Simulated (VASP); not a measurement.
# TaRu in VASP: notebook, part 2 of 2

VASP 6.6.1.

## (3) Single point, r2SCAN

POSCAR reads:

```
TaRu
1.0
    3.2709066711      0.0000000000      0.0000000000
    0.0000000000      3.2709066711      0.0000000000
    0.0000000000      0.0000000000      3.0255886708
Ta Ru
1 1
Direct
    0.5000000000      0.5000000000      0.5000000000
    0.0000000000      0.0000000000      0.0000000000
```

INCAR.step1 reads:

```
PREC = Accurate
ENCUT = 520
ISMEAR = 1
SIGMA = 0.15
LREAL = F
LASPH = T
NELM = 60
NBANDS = 20
GGA = PE
ALGO = Normal
EDIFF = 1E-4
LWAVE = T
LCHARG = F
```

INCAR.step2 reads:

```
PREC = Accurate
ENCUT = 520
EDIFF = 1E-6
ISMEAR = 1
SIGMA = 0.15
LREAL = F
LASPH = T
NELM = 60
ALGO = Normal
ISIF = 2
LWAVE = F
LCHARG = F
METAGGA = R2SCAN
LMIXTAU = T
NBANDS = 20
ISTART = 1
```

KPOINTS reads:

```
Automatic mesh
0
Gamma
  10 10 10
```

Potentials or basis: VASP PAW PBE potentials, release 64 (Ta_pv, Ru_pv).

The run is started by

```bash
$ cat potpaw_PBE.64/Ta_pv/POTCAR potpaw_PBE.64/Ru_pv/POTCAR > POTCAR
$ cp INCAR.step1 INCAR
$ mpirun -np 1 vasp_std > vasp.out
$ cp INCAR.step2 INCAR
$ mpirun -np 1 vasp_std > vasp.out
```

OUTCAR:

```text
PREC = Accurate
   ENCUT = 520
   EDIFF = 1E-6
   ISMEAR = 1
   LREAL = F
   LASPH = T
   NELM = 60
   ISIF = 2
   METAGGA = R2SCAN
   ISTART = 1

 ion  position               nearest neighbor table
   1  0.500  0.500  0.500-   2 2.76   2 2.76   2 2.76   2 2.76   2 2.76   2 2.76   2 2.76   2 2.76

   2  0.000  0.000  0.000-   1 2.76   1 2.76   1 2.76   1 2.76   1 2.76   1 2.76   1 2.76   1 2.76

  LATTYP: Found a simple tetragonal cell.
 ALAT       =     3.2709066711
 C/A-ratio  =     0.9250000000

  Lattice vectors:

 A1 = (   3.2709066711,   0.0000000000,   0.0000000000)
 A2 = (   0.0000000000,   3.2709066711,   0.0000000000)
 A3 = (   0.0000000000,   0.0000000000,   3.0255886708)

Analysis of symmetry for initial positions (statically):
=====================================================================
 Subroutine PRICEL returns:
 Original cell was already a primitive cell.

 Routine SETGRP: Setting up the symmetry group for a
 simple tetragonal supercell.

 Subroutine GETGRP returns: Found 16 space group operations
 (whereof 16 operations were pure point group operations)
 out of a pool of 16 trial point group operations.

The static configuration has the point symmetry D_4h.

Analysis of symmetry for dynamics (positions and initial velocities):
=====================================================================
 Subroutine PRICEL returns:
 Original cell was already a primitive cell.

 Routine SETGRP: Setting up the symmetry group for a
 simple tetragonal supercell.

 Subroutine GETGRP returns: Found 16 space group operations
 (whereof 16 operations were pure point group operations)
 out of a pool of 16 trial point group operations.

The dynamic configuration has the point symmetry D_4h.

 Subroutine INISYM returns: Found 16 space group operations
[... 110 lines left out ...]
   EMIN   =  10.00;   EMAX   =-10.00  energy-range for DOS
   EFERMI =   0.00;   METHOD = LEGACY
   ISMEAR =     1;   SIGMA  =   0.15  broadening in eV -4-tet -1-fermi 0-gaus
   EFERMI_NEDOS =   21; number of points for ismear=-14 and -15
   IALGO  =     38    algorithm
   IMIX   =      4    mixing-type and parameters
     AMIX     =   0.40;   BMIX     =  1.00
     AMIX_MAG =   1.60;   BMIX_MAG =  1.00
  volume/ion in A,a.u.               =      16.19       109.22
  Fermi-wavevector in a.u.,A,eV,Ry     =   1.502010  2.838387 30.695199  2.256033
  Thomas-Fermi vector in A             =   2.613306
   LORBIT       =      0    0 simple, 1 ext, 2 COOP (PROOUT), +10 PAW based schemes
   METAGGA = R2SCAN    functional components
   LHFCALC =     F    Hartree Fock is set to
   AEXX    =    0.0000 exact exchange contribution
   IVDW    =     0    specifies the selected vdW correction
   LEPSILON=     F    determine dielectric tensor
   LRPA    =     F    only Hartree local field effects (RPA)
 non-spin polarized calculation
 Methfessel and Paxton  Order N= 1 SIGMA  =   0.15
  energy-cutoff  :      520.00
  volume of cell :       32.37
 maximum number of plane-waves:       888
   NGX = 13   NGY = 13   NGZ = 11

 number of electron      25.0000004 magnetization

 Free energy of the ion-electron system (eV)
  ---------------------------------------------------
  ext. energy  EPLUGINS =         0.00000000
  ---------------------------------------------------
  free energy    TOTEN  =       -74.62180315 eV

  energy without entropy =      -74.61997657  energy(sigma->0) =      -74.62119429

 E-fermi :   9.1150     XC(G=0): -14.3347

 val. band max:        9.1144635513   @ k =   0.1000   0.0000   0.4000
 cond. band min:       9.1270828819   @ k =   0.4000   0.0000   0.3000
 fundamental gap:      0.0126193306
 Fermi energy:         9.1149505387

 k-point     1 :       0.0000    0.0000    0.0000
  band No.  band energies     occupation
      1     -35.3685      2.00000
      2     -35.3685      2.00000
      3     -35.2666      2.00000
      4     -27.1735      2.00000
      5     -27.1735      2.00000
      6     -27.0399      2.00000
[... 541 lines left out ...]
     19      17.6858      0.00000
     20      19.2502      0.00000

 [... further k-points ...]

------------------------ aborting loop because EDIFF is reached ----------------------------------------

  FORCE on cell =-STRESS in cart. coord.  units (eV):
  Direction    XX          YY          ZZ          XY          YZ          ZX
  --------------------------------------------------------------------------------------
  -------------------------------------------------------------------------------------
  Total       -1.5812613     -1.5812613     -0.7275235      0.0000000      0.0000000     -0.0000000
  in kB      -78.2650781    -78.2650781    -36.0090310      0.0000000      0.0000000     -0.0000000
  external PRESSURE =     -64.1797291 kB  Pullay stress =       0.0000000 kB

 VOLUME and BASIS-vectors are now :
 -----------------------------------------------------------------------------
  energy-cutoff  :      520.00
  volume of cell :       32.37
      direct lattice vectors                 reciprocal lattice vectors
     3.270906671  0.000000000  0.000000000     0.305725629  0.000000000  0.000000000
     0.000000000  3.270906671  0.000000000     0.000000000  0.305725629  0.000000000
     0.000000000  0.000000000  3.025588671     0.000000000  0.000000000  0.330514194

 POSITION                                       TOTAL-FORCE (eV/Angst)
 -----------------------------------------------------------------------------------
      1.63545      1.63545      1.51279         0.000000      0.000000      0.000000
      0.00000      0.00000      0.00000         0.000000      0.000000      0.000000
 -----------------------------------------------------------------------------------
    total drift:                                0.000000      0.000000     -0.000000

  FREE ENERGIE OF THE ION-ELECTRON SYSTEM (eV)
  ---------------------------------------------------
  free  energy   TOTEN  =       -74.6218031497 eV

  energy  without entropy=      -74.6199765716  energy(sigma->0) =      -74.62119429
```

OSZICAR.step1:

```text
N       E                     dE             d eps       ncg     rms          rms(c)
DAV:   1     0.227409197424E+03    0.22741E+03   -0.14201E+04  5040   0.129E+03
DAV:   2    -0.171449119774E+02   -0.24455E+03   -0.23927E+03  5520   0.396E+02
DAV:   3    -0.227206407482E+02   -0.55757E+01   -0.55168E+01  5932   0.611E+01
DAV:   4    -0.227625780597E+02   -0.41937E-01   -0.41876E-01  5984   0.538E+00
DAV:   5    -0.227632940096E+02   -0.71595E-03   -0.71534E-03  6044   0.607E-01    0.168E+01
DAV:   6    -0.218070609725E+02    0.95623E+00   -0.12784E+00  5732   0.104E+01    0.702E+00
DAV:   7    -0.216239648967E+02    0.18310E+00   -0.74234E-01  5728   0.617E+00    0.147E+00
DAV:   8    -0.215999580178E+02    0.24007E-01   -0.16062E-01  5836   0.218E+00    0.703E-01
DAV:   9    -0.215962811148E+02    0.36769E-02   -0.70340E-03  5856   0.747E-01    0.194E-01
DAV:  10    -0.215962744815E+02    0.66334E-05   -0.27440E-04  5848   0.150E-01
   1 F= -.21596274E+02 E0= -.21595755E+02  d E =-.155870E-02
```

Run time: 2.9 min. Hardware: 1 thread of Intel Xeon Platinum 8259CL at 2.50GHz (Skylake/Cascade Lake), shared host; peak memory 0.21 GiB.

Results:

| Property | Result |
| --- | --- |
| Free energy | -74.6218 eV |
| Pressure | -6.4 GPa |
| Band gap on the k mesh | zero (an odd number of electrons rules out a gap without spin polarisation) |

Caveat: the cell stands under tension; the PAW data sets were made with another functional, which shifts forces and pressure a little; spin-orbit coupling is left out, which moves the levels of the heavy elements.

## (4) Single point, r2SCAN

POSCAR reads:

```
TaRu
1.0
    3.2278634240      0.0000000000      0.0000000000
    0.0000000000      3.2278634240      0.0000000000
    0.0000000000      0.0000000000      3.1068185456
Ta Ru
1 1
Direct
    0.5000000000      0.5000000000      0.5000000000
    0.0000000000      0.0000000000      0.0000000000
```

INCAR.step1 reads:

```
SYSTEM = TaRu
ALGO = Normal
EDIFF = 1E-4
ENCUT = 520
GGA = PE
ISMEAR = 1
LASPH = .TRUE.
LCHARG = .FALSE.
LREAL = .FALSE.
LWAVE = .TRUE.
NBANDS = 20
NELM = 100
PREC = Accurate
SIGMA = 0.15
```

INCAR.step2 reads:

```
SYSTEM = TaRu
ALGO = Normal
EDIFF = 1E-6
ENCUT = 520
ISIF = 2
ISMEAR = 1
ISTART = 1
LASPH = .TRUE.
LCHARG = .TRUE.
LELF = .TRUE.
LMIXTAU = .TRUE.
LREAL = .FALSE.
LVHAR = .TRUE.
LWAVE = .FALSE.
METAGGA = R2SCAN
NBANDS = 20
NELM = 100
PREC = Accurate
SIGMA = 0.15
```

KPOINTS reads:

```
k-points
0
G
  10 10 10
  0 0 0
```

The run is started by

```bash
$ cat potpaw_PBE.64/Ta_pv/POTCAR potpaw_PBE.64/Ru_pv/POTCAR > POTCAR
$ cp INCAR.step1 INCAR
$ mpirun -np 1 vasp_std > vasp.out
$ cp INCAR.step2 INCAR
$ mpirun -np 1 vasp_std > vasp.out
```

Run time: 3.1 min. Hardware: 1 thread of Intel Xeon Platinum 8259CL at 2.50GHz (Skylake/Cascade Lake), shared host; peak memory 0.21 GiB.

Results (log left out):

```
Free energy            : -74.6289 eV
Pressure               : -6.7 GPa
Band gap on the k mesh : zero (an odd number of electrons rules out a gap without spin polarisation)
```

Stress tensor (GPa, compression positive):
```
-6.19  0.00  0.00
 0.00 -6.19  0.00
 0.00  0.00 -7.83
```

Levels at points of the mesh, in eV from the Fermi level:
```tsv
k point	band 10	band 11	band 12	band 13	band 14	band 15	band 16	band 17
(0.00, 0.00, 0.00)	-2.72	-2.36	-2.36	0.79	1.38	4.12	4.12	4.14
(0.50, 0.00, 0.00)	-2.60	-2.47	-2.37	-1.46	-0.12	0.37	0.64	2.50
(0.50, 0.50, 0.00)	-3.94	-0.43	-0.17	0.14	0.14	1.23	4.02	4.37
(0.00, 0.00, 0.50)	-2.68	-2.68	-2.23	-1.61	-0.23	-0.23	1.29	2.21
(0.50, 0.00, 0.50)	-4.36	-0.33	0.43	0.43	0.46	1.86	4.29	4.36
(0.50, 0.50, 0.50)	-3.16	-3.16	-2.92	-0.32	-0.11	4.25	4.53	7.49
```

Caveat: the cell stands under tension; the PAW data sets were made with another functional, which shifts forces and pressure a little; spin-orbit coupling is left out, which moves the levels of the heavy elements.

## (5) Single point, r2SCAN

POSCAR reads:

```
TaRu
1.0
    3.1481302685      0.0000000000      0.0000000000
    0.0000000000      3.1481302685      0.0000000000
    0.0000000000      0.0000000000      3.2661851536
Ta Ru
1 1
Direct
    0.5000000000      0.5000000000      0.5000000000
    0.0000000000      0.0000000000      0.0000000000
```

INCAR.step1 reads:

```
SYSTEM = TaRu
PREC = Accurate
ENCUT = 520
ISMEAR = 1
SIGMA = 0.15
LREAL = .FALSE.
LASPH = .TRUE.
NELM = 80
NBANDS = 20
GGA = PE
ALGO = Normal
EDIFF = 1E-4
LWAVE = .TRUE.
LCHARG = .FALSE.
```

INCAR.step2 reads:

```
SYSTEM = TaRu
PREC = Accurate
ENCUT = 520
EDIFF = 1E-7
ISMEAR = 1
SIGMA = 0.15
LREAL = .FALSE.
LASPH = .TRUE.
NELM = 80
ALGO = Normal
ISIF = 2
LWAVE = .FALSE.
LCHARG = .FALSE.
METAGGA = R2SCAN
LMIXTAU = .TRUE.
NBANDS = 20
ISTART = 1
```

KPOINTS reads:

```
regular mesh
0
G
  10 10 10
  0 0 0
```

The run is started by

```bash
$ cat potpaw_PBE.64/Ta_pv/POTCAR potpaw_PBE.64/Ru_pv/POTCAR > POTCAR
$ cp INCAR.step1 INCAR
$ mpirun -np 1 vasp_std > vasp.out
$ cp INCAR.step2 INCAR
$ mpirun -np 1 vasp_std > vasp.out
```

It took 3.1 min on 1 thread of Intel Xeon Platinum 8259CL at 2.50GHz (Skylake/Cascade Lake), shared host; peak memory 0.21 GiB.

The run converged. Its results:

```yaml
Free_energy: -74.6364 eV
Pressure: -6.9 GPa
Band_gap_on_the_k_mesh: zero (an odd number of electrons rules out a gap without spin polarisation)
```

Stress tensor (GPa, compression positive):
```
-9.02  0.00  0.00
 0.00 -9.02  0.00
 0.00  0.00 -2.64
```

Levels at points of the mesh, in eV from the Fermi level:
```tsv
k point	band 11	band 12	band 13	band 14	band 15	band 16
(0.00, 0.00, 0.00)	-2.62	-2.32	0.79	1.32	4.09	4.11
(0.50, 0.00, 0.00)	-2.56	-2.35	-1.59	-0.36	0.11	1.02
(0.50, 0.50, 0.00)	-0.22	0.43	0.50	0.50	2.05	4.35
(0.00, 0.00, 0.50)	-2.46	-2.46	-1.49	0.20	0.20	0.42
(0.50, 0.00, 0.50)	-0.52	0.10	0.19	0.24	1.41	4.13
(0.50, 0.50, 0.50)	-3.04	-3.04	-0.36	-0.15	4.19	4.56
```

Caveat: the stress differs along the axes, from -9 to -3 GPa; the PAW data sets were made with another functional, which shifts forces and pressure a little; spin-orbit coupling is left out, which moves the levels of the heavy elements.

## (6) Single point, r2SCAN

POSCAR reads:

```
TaRu
1.0
    3.1110900035      0.0000000000      0.0000000000
    0.0000000000      3.1110900035      0.0000000000
    0.0000000000      0.0000000000      3.3444217538
Ta Ru
1 1
Direct
    0.5000000000      0.5000000000      0.5000000000
    0.0000000000      0.0000000000      0.0000000000
```

INCAR.step1 reads:

```
SYSTEM = TaRu
PREC     = Accurate       ! precision mode
ENCUT    = 520            ! plane-wave cutoff, eV
ISMEAR   = 1              ! smearing method
SIGMA    = 0.15           ! smearing width, eV
LREAL    = .False.        ! projectors in reciprocal space
LASPH    = .True.         ! aspherical terms in the spheres
NELM     = 100            ! most SCF steps
NBANDS   = 20             ! bands
GGA      = PE             ! functional
ALGO     = Normal         ! electronic algorithm
EDIFF    = 1E-4           ! SCF threshold, eV
LWAVE    = .True.         ! write WAVECAR
LCHARG   = .False.        ! write CHGCAR
```

INCAR.step2 reads:

```
SYSTEM = TaRu
PREC     = Accurate       ! precision mode
ENCUT    = 520            ! plane-wave cutoff, eV
EDIFF    = 1E-6           ! SCF threshold, eV
ISMEAR   = 1              ! smearing method
SIGMA    = 0.15           ! smearing width, eV
LREAL    = .False.        ! projectors in reciprocal space
LASPH    = .True.         ! aspherical terms in the spheres
NELM     = 100            ! most SCF steps
ALGO     = Normal         ! electronic algorithm
ISIF     = 2              ! what is computed and relaxed
LWAVE    = .False.        ! write WAVECAR
LCHARG   = .True.         ! write CHGCAR
METAGGA  = R2SCAN         ! meta-GGA
LMIXTAU  = .True.       
LELF     = .True.         ! ELF
LVHAR    = .True.       
NBANDS   = 20             ! bands
ISTART   = 1
```

KPOINTS reads:

```
Automatic mesh
0
Gamma
  10 10 10
  0 0 0
```

Potentials or basis: VASP PAW PBE potentials, release 64 (Ta_pv, Ru_pv).

The run is started by

```bash
$ cat potpaw_PBE.64/Ta_pv/POTCAR potpaw_PBE.64/Ru_pv/POTCAR > POTCAR
$ cp INCAR.step1 INCAR
$ mpirun -np 1 vasp_std > vasp.out
$ cp INCAR.step2 INCAR
$ mpirun -np 1 vasp_std > vasp.out
```

Wall time 3.2 min (1 thread of Intel Xeon Platinum 8259CL at 2.50GHz (Skylake/Cascade Lake), shared host); peak memory 0.21 GiB.

It converged, with:

```yaml
Free_energy: -74.6658 eV
Pressure: -6.7 GPa
Band_gap_on_the_k_mesh: zero (an odd number of electrons rules out a gap without spin polarisation)
```

Stress tensor (GPa, compression positive):
```
-8.67  0.00  0.00
 0.00 -8.67  0.00
 0.00  0.00 -2.89
```

Levels at points of the mesh, in eV from the Fermi level:
```
           k point  band 8  band 9  band 10  band 11  band 12  band 13  band 14  band 15  band 16  band 17
(0.00, 0.00, 0.00)   -6.06   -5.92    -2.57    -2.57    -2.00     0.62     1.62     4.20     4.23     4.23
(0.50, 0.00, 0.00)   -4.81   -3.79    -2.78    -2.40    -2.19    -1.48    -0.56     0.33     1.33     2.35
(0.50, 0.50, 0.00)   -6.10   -4.65    -4.65     0.03     0.80     0.80     0.82     2.53     4.46     4.46
(0.00, 0.00, 0.50)   -5.17   -4.02    -2.57    -2.22    -2.22    -1.27     0.17     0.50     0.50     2.85
(0.50, 0.00, 0.50)   -6.05   -3.91    -3.83    -0.69     0.21     0.30     0.31     1.25     4.20     4.28
(0.50, 0.50, 0.50)   -3.84   -3.84    -3.27    -2.87    -2.87    -0.36     0.08     4.03     4.85     7.65
```

Caveat: the stress differs along the axes, from -9 to -3 GPa; the PAW data sets were made with another functional, which shifts forces and pressure a little; spin-orbit coupling is left out, which moves the levels of the heavy elements.

## (7) Summary

| cell | gap on the mesh (eV) | pressure (GPa) |
| --- | --- | --- |
| a = 3.187 Å, 2 atoms | none | -6.7 |
| a = 3.271, b = 3.271, c = 3.026 Å, 2 atoms | none | -6.4 |
| a = 3.228, b = 3.228, c = 3.107 Å, 2 atoms | none | -6.7 |
| a = 3.148, b = 3.148, c = 3.266 Å, 2 atoms | none | -6.9 |
| a = 3.111, b = 3.111, c = 3.344 Å, 2 atoms | none | -6.7 |

Alike in all rows: task single point; level r2SCAN; potentials or basis VASP PAW PBE potentials, release 64 (Ta_pv, Ru_pv); no spin polarisation; k mesh 10 × 10 × 10; cutoff (eV) 520; smearing methfessel-paxton 0.15 eV.

Caveats: the PAW data sets were made with another functional, which shifts forces and pressure a little; spin-orbit coupling is left out, which moves the levels of the heavy elements; the cell stands under tension (at least some runs); the stress differs along the axes, from -9 to -3 GPa (at least some runs).

Absolute energies hang on the potentials; compare differences alone.

The gap in the log of VASP goes by the Fermi energy; the results here count the filled bands.